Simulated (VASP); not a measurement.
LaFe2P2, 5 atoms in the cell. It takes space group I4/mmm (No. 139, tetragonal). Conventional cell: a = 3.786 Å, b = 3.786 Å, c = 11.020 Å, α = 90.00°, β = 90.00°, γ = 90.00°. La (site symmetry 4/mmm) has 8 P at 3.16 Å and 8 Fe at 3.34 Å as nearest neighbours. Fe (site symmetry -4m2) has 4 P at 2.18 Å as nearest neighbours. Around P (site symmetry 4mm) lie 4 Fe at 2.18 Å. The cell comes from a database or a generator and needn't be the stable form of this composition.

| Item | Value |
| --- | --- |
| Program | VASP 6.6.1 |
| Task | single point |
| Functional | PBE |
| Potentials or basis | VASP PAW PBE potentials, release 64 (La, Fe, P) |
| Cutoff | 520 eV |
| k mesh | 10 × 10 × 10 |
| Occupations | fermi-dirac, width 0.05 eV |
| Spin | collinear spin, ferromagnetic start |
| Starting moments | [0.0, 3.0, 3.0, 0.0, 0.0] μB |
| Further INCAR settings | ALGO = Normal; EDIFF = 1e-07; NBANDS = 30 |

Potentials or basis: VASP PAW PBE potentials, release 64 (La, Fe, P).

The run is started by

```console
$ cat potpaw_PBE.64/La/POTCAR potpaw_PBE.64/Fe/POTCAR potpaw_PBE.64/P/POTCAR > POTCAR
$ mpirun -np 1 vasp_std > vasp.out
```

Hardware: 1 thread of Intel(R) Xeon(R) 6975P-C (Granite Rapids), with other jobs on the host.

Estimate the wall time of this run.

Run time: 11 min on 1 thread of Intel(R) Xeon(R) 6975P-C (Granite Rapids), on a shared host, peak memory 0.7 GiB. Counts: scf iterations 18, k points 102.
